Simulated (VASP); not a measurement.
# Ta2N (P-3m1) in VASP: notebook, part 2 of 2

VASP 6.6.1. The steps go on from the part before.

## Step 4: Single point, PBE

Input file INCAR:

```
ADDGRID = False ; ALGO = Normal
EDIFF = 1E-7 ; ENCUT = 460
GGA = PE ; ISIF = 2
ISMEAR = 0 ; LASPH = True
LCHARG = False ; LREAL = False
LWAVE = False ; NELM = 100
PREC = Accurate ; SIGMA = 0.05
```

Input file KPOINTS:

```
k-points
0
Gamma
  4 4 2
```

Input file POSCAR:

```
Ta2N
1.0
    3.1128615060      0.0000000000      0.0000000000
   -1.5564307530      2.6958171426      0.0000000000
    0.0000000000      0.0000000000      4.8698410000
Ta N
2 1
Direct
    0.3333333333      0.6666666667      0.2547110000
    0.6666666667      0.3333333333      0.7452890000
    0.0000000000      0.0000000000      0.0000000000
```

Potentials or basis: VASP PAW PBE potentials, release 64 (Ta_pv, N).

Started as:

```
$ cat potpaw_PBE.64/Ta_pv/POTCAR potpaw_PBE.64/N/POTCAR > POTCAR
$ mpirun -np 1 vasp_std > vasp.out
```

OUTCAR:

```text
EDIFF = 1E-7
   ENCUT = 460
   GGA = PE
   ISIF = 2
   ISMEAR = 0
   LASPH = True
   LREAL = False
   NELM = 100
   PREC = Accurate

 Found      8 irreducible k-points:

 Following reciprocal coordinates:
            Coordinates               Weight
  0.000000  0.000000  0.000000      1.000000
  0.250000  0.000000  0.000000      6.000000
  0.500000  0.000000  0.000000      3.000000
[... 201 lines left out ...]

  FORCE on cell =-STRESS in cart. coord.  units (eV):
  Direction    XX          YY          ZZ          XY          YZ          ZX
  --------------------------------------------------------------------------------------
  -------------------------------------------------------------------------------------
  Total       -0.7390389     -0.7390389      1.2132623      0.0000000     -0.0000000     -0.0000000
  in kB      -28.9742957    -28.9742957     47.5663972      0.0000000     -0.0000000     -0.0000000
  external PRESSURE =      -3.4607314 kB  Pullay stress =       0.0000000 kB

 VOLUME and BASIS-vectors are now :
 -----------------------------------------------------------------------------
  energy-cutoff  :      460.00
  volume of cell :       40.87
      direct lattice vectors                 reciprocal lattice vectors
     3.112861506  0.000000000  0.000000000     0.321247829  0.185472520  0.000000000
    -1.556430753  2.695817143  0.000000000     0.000000000  0.370945041  0.000000000
     0.000000000  0.000000000  4.869841000     0.000000000  0.000000000  0.205345513

 POSITION                                       TOTAL-FORCE (eV/Angst)
 -----------------------------------------------------------------------------------
     -0.00000      1.79721      1.24040         0.000000     -0.000000     -0.254327
      1.55643      0.89861      3.62944        -0.000000      0.000000      0.254327
      0.00000      0.00000      0.00000        -0.000000      0.000000      0.000000
 -----------------------------------------------------------------------------------
    total drift:                               -0.000000      0.000000      0.000000

  FREE ENERGIE OF THE ION-ELECTRON SYSTEM (eV)
  ---------------------------------------------------
  free  energy   TOTEN  =       -34.1591657492 eV

  energy  without entropy=      -34.1459506054  energy(sigma->0) =      -34.15255818
```

OSZICAR:

```text
N       E                     dE             d eps       ncg     rms          rms(c)
DAV:   1     0.197840922391E+03    0.19784E+03   -0.14737E+04   272   0.149E+03
DAV:   2    -0.298017296559E+02   -0.22764E+03   -0.22398E+03   317   0.418E+02
DAV:   3    -0.374698823347E+02   -0.76682E+01   -0.75650E+01   363   0.691E+01
DAV:   4    -0.375621143294E+02   -0.92232E-01   -0.92100E-01   343   0.627E+00
DAV:   5    -0.375637270682E+02   -0.16127E-02   -0.16115E-02   383   0.649E-01    0.263E+01
DAV:   6    -0.345825521132E+02    0.29812E+01   -0.22032E+01   348   0.298E+01    0.125E+01
DAV:   7    -0.342271980072E+02    0.35535E+00   -0.24230E+00   316   0.964E+00    0.688E+00
DAV:   8    -0.341620258834E+02    0.65172E-01   -0.32548E-01   332   0.498E+00    0.400E-01
DAV:   9    -0.341594547224E+02    0.25712E-02   -0.12737E-02   347   0.992E-01    0.231E-01
DAV:  10    -0.341591708164E+02    0.28391E-03   -0.13794E-03   352   0.370E-01    0.613E-02
DAV:  11    -0.341591729278E+02   -0.21114E-05   -0.26543E-04   351   0.123E-01    0.310E-02
DAV:  12    -0.341591711770E+02    0.17507E-05   -0.11223E-04   342   0.736E-02    0.159E-02
DAV:  13    -0.341591660139E+02    0.51631E-05   -0.32679E-05   351   0.399E-02    0.397E-03
DAV:  14    -0.341591657536E+02    0.26037E-06   -0.18535E-06   351   0.891E-03    0.824E-04
DAV:  15    -0.341591657492E+02    0.43865E-08   -0.11423E-07   263   0.246E-03
   1 F= -.34159166E+02 E0= -.34152558E+02  d E =-.132151E-01
```

stdout:

```text
POSCAR found type information on POSCAR TaN
 POSCAR found :  2 types and       3 ions
 scaLAPACK will be used
 LDA part: xc-table for (Slater+PW92), standard interpolation
 POSCAR, INCAR and KPOINTS ok, starting setup
 FFT: planning ... GRIDC
 FFT: planning ... GRID_SOFT
 FFT: planning ... GRID
 WAVECAR not read
 entering main loop
```

It took 10 s on 1 thread of AMD EPYC 7R43 (Zen 3), shared host; peak memory 0.12 GiB.

These settings aren't checked as converged: the numbers below hold their error.

Results:

| Quantity | Value |
| --- | --- |
| Free energy | -34.1592 eV |
| Pressure | -0.3 GPa |
| Largest force | 0.254 eV/Å |
| Band gap on the k mesh | none (metal or under the smearing width) |

Caveat: the k mesh is coarse (spacing up to 0.65 Å⁻¹), so the values aren't converged; the cutoff is under 1.25 times the usual one of these potentials, so pressure, stress and relaxed cells hold a basis-set (Pulay) error.

## Step 5: Single point, PBE

INCAR: that of step 4 with these lines changed.

```diff
@@ -1,3 +1,3 @@
 ADDGRID = False ; ALGO = Normal
-EDIFF = 1E-7 ; ENCUT = 460
+EDIFF = 1E-7 ; ENCUT = 520
 GGA = PE ; ISIF = 2
```

KPOINTS is that of step 4.

POSCAR is that of step 4.

Potentials or basis: VASP PAW PBE potentials, release 64 (Ta_pv, N).

Started as:

```
$ cat potpaw_PBE.64/Ta_pv/POTCAR potpaw_PBE.64/N/POTCAR > POTCAR
$ mpirun -np 1 vasp_std > vasp.out
```

OUTCAR:

```text
EDIFF = 1E-7
   ENCUT = 520
   GGA = PE
   ISIF = 2
   ISMEAR = 0
   LASPH = True
   LREAL = False
   NELM = 100
   PREC = Accurate

 Found      8 irreducible k-points:

 Following reciprocal coordinates:
            Coordinates               Weight
  0.000000  0.000000  0.000000      1.000000
  0.250000  0.000000  0.000000      6.000000
  0.500000  0.000000  0.000000      3.000000
  0.250000  0.250000  0.000000      6.000000
  0.000000  0.000000  0.500000      1.000000
  0.250000  0.000000  0.500000      6.000000
   k-points           NKPTS =      8   k-points in BZ     NKDIM =      8   number of bands    NBANDS=     17
   number of dos      NEDOS =    301   number of ions     NIONS =      3
   total plane-waves  NPLWV =  20736
   dimension x,y,z NGX =    24 NGY =   24 NGZ =   36
   dimension x,y,z NGXF=    48 NGYF=   48 NGZF=   72
   ions per type =               2   1
   NGX,Y,Z   is equivalent  to a cutoff of  12.82, 12.82, 12.29 a.u.
   NGXF,Y,Z  is equivalent  to a cutoff of  25.63, 25.63, 24.58 a.u.
 SYSTEM =  unknown system
   PREC   = accura    normal or accurate (medium, high low for compatibility)
   ISTART =      0    job   : 0-new  1-cont  2-samecut
   ICHARG =      2    charge: 1-file 2-atom 10-const
   ISPIN  =      1    spin polarized calculation?
   LNONCOLLINEAR =      F non collinear calculations
   LSORBIT =      F    spin-orbit coupling
   LASPH  =      T    aspherical Exc in radial PAW
   ENCUT  =  520.0 eV  38.22 Ry    6.18 a.u.   5.79  5.79  9.05*2*pi/ulx,y,z
   NELM   =    100;   NELMIN=  2; NELMDL= -5     # of ELM steps
   EDIFF  = 0.1E-06   stopping-criterion for ELM
   LREAL  =      F    real-space projection
   EDIFFG = 0.1E-05   stopping-criterion for IOM
   NSW    =      0    number of steps for IOM
   IBRION =     -1    ionic relax: 0-MD 1-quasi-New 2-CG
   NFREE  =      0    steps in history (QN), initial steepest desc. (CG)
   ISIF   =      2    stress and relaxation
   ISYM   =      2    0-nonsym 1-usesym 2-fastsym
   POTIM  = 0.5000    time-step for ionic-motion
   TEBEG  =    0.0;   TEEND  =   0.0 temperature during run
   PSTRESS=    0.0 pullay stress
   NELECT =      27.0000    total number of electrons
   NUPDOWN=      -1.0000    fix difference up-down
   EMIN   =  10.00;   EMAX   =-10.00  energy-range for DOS
   EFERMI =   0.00;   METHOD = LEGACY
   ISMEAR =     0;   SIGMA  =   0.05  broadening in eV -4-tet -1-fermi 0-gaus
   EFERMI_NEDOS =   21; number of points for ismear=-14 and -15
   IALGO  =     38    algorithm
   IMIX   =      4    mixing-type and parameters
     AMIX     =   0.40;   BMIX     =  1.00
     AMIX_MAG =   1.60;   BMIX_MAG =  1.00
  volume/ion in A,a.u.               =      13.62        91.93
  Fermi-wavevector in a.u.,A,eV,Ry     =   1.425852  2.694469 27.661374  2.033054
  Thomas-Fermi vector in A             =   2.546192
   LORBIT       =      0    0 simple, 1 ext, 2 COOP (PROOUT), +10 PAW based schemes
   GGA     = PE    functional components
   LHFCALC =     F    Hartree Fock is set to
   AEXX    =    0.0000 exact exchange contribution
   IVDW    =     0    specifies the selected vdW correction
   LEPSILON=     F    determine dielectric tensor
   LRPA    =     F    only Hartree local field effects (RPA)
 non-spin polarized calculation
 Gauss-broadening in eV      SIGMA  =   0.05
  energy-cutoff  :      520.00
  volume of cell :       40.87
 maximum number of plane-waves:      1112
 NGX is ok and might be reduce to    24
   NGX = 11   NGY = 11   NGZ = 19

 number of electron      26.9999996 magnetization

 Free energy of the ion-electron system (eV)
  ---------------------------------------------------
  ext. energy  EPLUGINS =         0.00000000
  ---------------------------------------------------
  free energy    TOTEN  =       -34.15701410 eV

  energy without entropy =      -34.14379450  energy(sigma->0) =      -34.15040430

 E-fermi :   7.5803     XC(G=0): -12.8480

 val. band max:        7.2599289106   @ k =   0.0000   0.0000   0.0000
 cond. band min:       7.5950204015   @ k =   0.2500   0.0000   0.0000
 fundamental gap:      0.3350914910
 Fermi energy:         7.5802933885

 k-point     1 :       0.0000    0.0000    0.0000
  band No.  band energies     occupation
      1     -28.2589      2.00000
      2     -27.4948      2.00000
      3     -27.4948      2.00000
      4     -27.3691      2.00000
      5     -27.3691      2.00000
      6     -27.3056      2.00000
[... 9 lines left out ...]
     16       7.7254      0.00004
     17       7.7407      0.00001
[... 81 lines left out ...]
 k-point     6 :       0.2500    0.0000    0.5000
  band No.  band energies     occupation
      1     -27.9775      2.00000
      2     -27.8904      2.00000
      3     -27.5469      2.00000
      4     -27.5232      2.00000
      5     -27.5070      2.00000
      6     -27.4920      2.00000
[... 9 lines left out ...]
     16       9.1268      0.00000
     17       9.3503      0.00000

 [... further k-points ...]

------------------------ aborting loop because EDIFF is reached ----------------------------------------

  FORCE on cell =-STRESS in cart. coord.  units (eV):
  Direction    XX          YY          ZZ          XY          YZ          ZX
  --------------------------------------------------------------------------------------
  -------------------------------------------------------------------------------------
  Total       -0.6673403     -0.6673403      1.2930256      0.0000000     -0.0000000      0.0000000
  in kB      -26.1633243    -26.1633243     50.6935471      0.0000000     -0.0000000      0.0000000
  external PRESSURE =      -0.5443672 kB  Pullay stress =       0.0000000 kB

 VOLUME and BASIS-vectors are now :
 -----------------------------------------------------------------------------
  energy-cutoff  :      520.00
  volume of cell :       40.87
      direct lattice vectors                 reciprocal lattice vectors
     3.112861506  0.000000000  0.000000000     0.321247829  0.185472520  0.000000000
    -1.556430753  2.695817143  0.000000000     0.000000000  0.370945041  0.000000000
     0.000000000  0.000000000  4.869841000     0.000000000  0.000000000  0.205345513

 POSITION                                       TOTAL-FORCE (eV/Angst)
 -----------------------------------------------------------------------------------
     -0.00000      1.79721      1.24040         0.000000     -0.000000     -0.256796
      1.55643      0.89861      3.62944        -0.000000      0.000000      0.256796
      0.00000      0.00000      0.00000         0.000000      0.000000     -0.000000
 -----------------------------------------------------------------------------------
    total drift:                               -0.000000      0.000000      0.000000

  FREE ENERGIE OF THE ION-ELECTRON SYSTEM (eV)
  ---------------------------------------------------
  free  energy   TOTEN  =       -34.1570141017 eV

  energy  without entropy=      -34.1437945015  energy(sigma->0) =      -34.15040430
```

OSZICAR:

```text
N       E                     dE             d eps       ncg     rms          rms(c)
DAV:   1     0.204000480060E+03    0.20400E+03   -0.15379E+04   272   0.162E+03
DAV:   2    -0.279855884057E+02   -0.23199E+03   -0.22901E+03   301   0.431E+02
DAV:   3    -0.374465675844E+02   -0.94610E+01   -0.91856E+01   349   0.752E+01
DAV:   4    -0.375629361757E+02   -0.11637E+00   -0.11607E+00   358   0.772E+00
DAV:   5    -0.375645383388E+02   -0.16022E-02   -0.15995E-02   373   0.669E-01    0.263E+01
DAV:   6    -0.345768731423E+02    0.29877E+01   -0.22216E+01   355   0.302E+01    0.125E+01
DAV:   7    -0.342244837852E+02    0.35239E+00   -0.24220E+00   323   0.970E+00    0.684E+00
DAV:   8    -0.341598953292E+02    0.64588E-01   -0.32204E-01   336   0.498E+00    0.403E-01
DAV:   9    -0.341572932306E+02    0.26021E-02   -0.12041E-02   356   0.968E-01    0.228E-01
DAV:  10    -0.341570146536E+02    0.27858E-03   -0.12553E-03   326   0.365E-01    0.607E-02
DAV:  11    -0.341570182447E+02   -0.35911E-05   -0.19820E-04   334   0.113E-01    0.283E-02
DAV:  12    -0.341570176544E+02    0.59036E-06   -0.65743E-05   342   0.587E-02    0.135E-02
DAV:  13    -0.341570144356E+02    0.32187E-05   -0.23380E-05   334   0.353E-02    0.433E-03
DAV:  14    -0.341570141212E+02    0.31447E-06   -0.19542E-06   368   0.884E-03    0.765E-04
DAV:  15    -0.341570141017E+02    0.19467E-07   -0.90159E-08   229   0.235E-03
   1 F= -.34157014E+02 E0= -.34150404E+02  d E =-.132196E-01
```

It took 12 s on 1 thread of AMD EPYC 7R43 (Zen 3), shared host; peak memory 0.11 GiB.

The run converged, but some of its settings lie outside the range that counts as converged, so its numbers aren't taken as properties of the crystal.

Results:

| Quantity | Value |
| --- | --- |
| Free energy | -34.1570 eV |
| Pressure | -0.1 GPa |
| Largest force | 0.257 eV/Å |
| Band gap on the k mesh | none (metal or under the smearing width) |

Caveat: the k mesh is coarse (spacing up to 0.65 Å⁻¹), so the values aren't converged.

## Step 6: The reference run

An earlier run on the cell as given: functional PBE; potentials or basis VASP PAW PBE potentials, release 64 (Ta_pv, N); cutoff 520 eV; k mesh 10 × 10 × 6; occupations fermi-dirac, width 0.05 eV; no spin polarisation.

- Pressure: -0.8 GPa
- Largest force: 0.027 eV/Å
- Band gap on the k mesh: none (metal or under the smearing width)
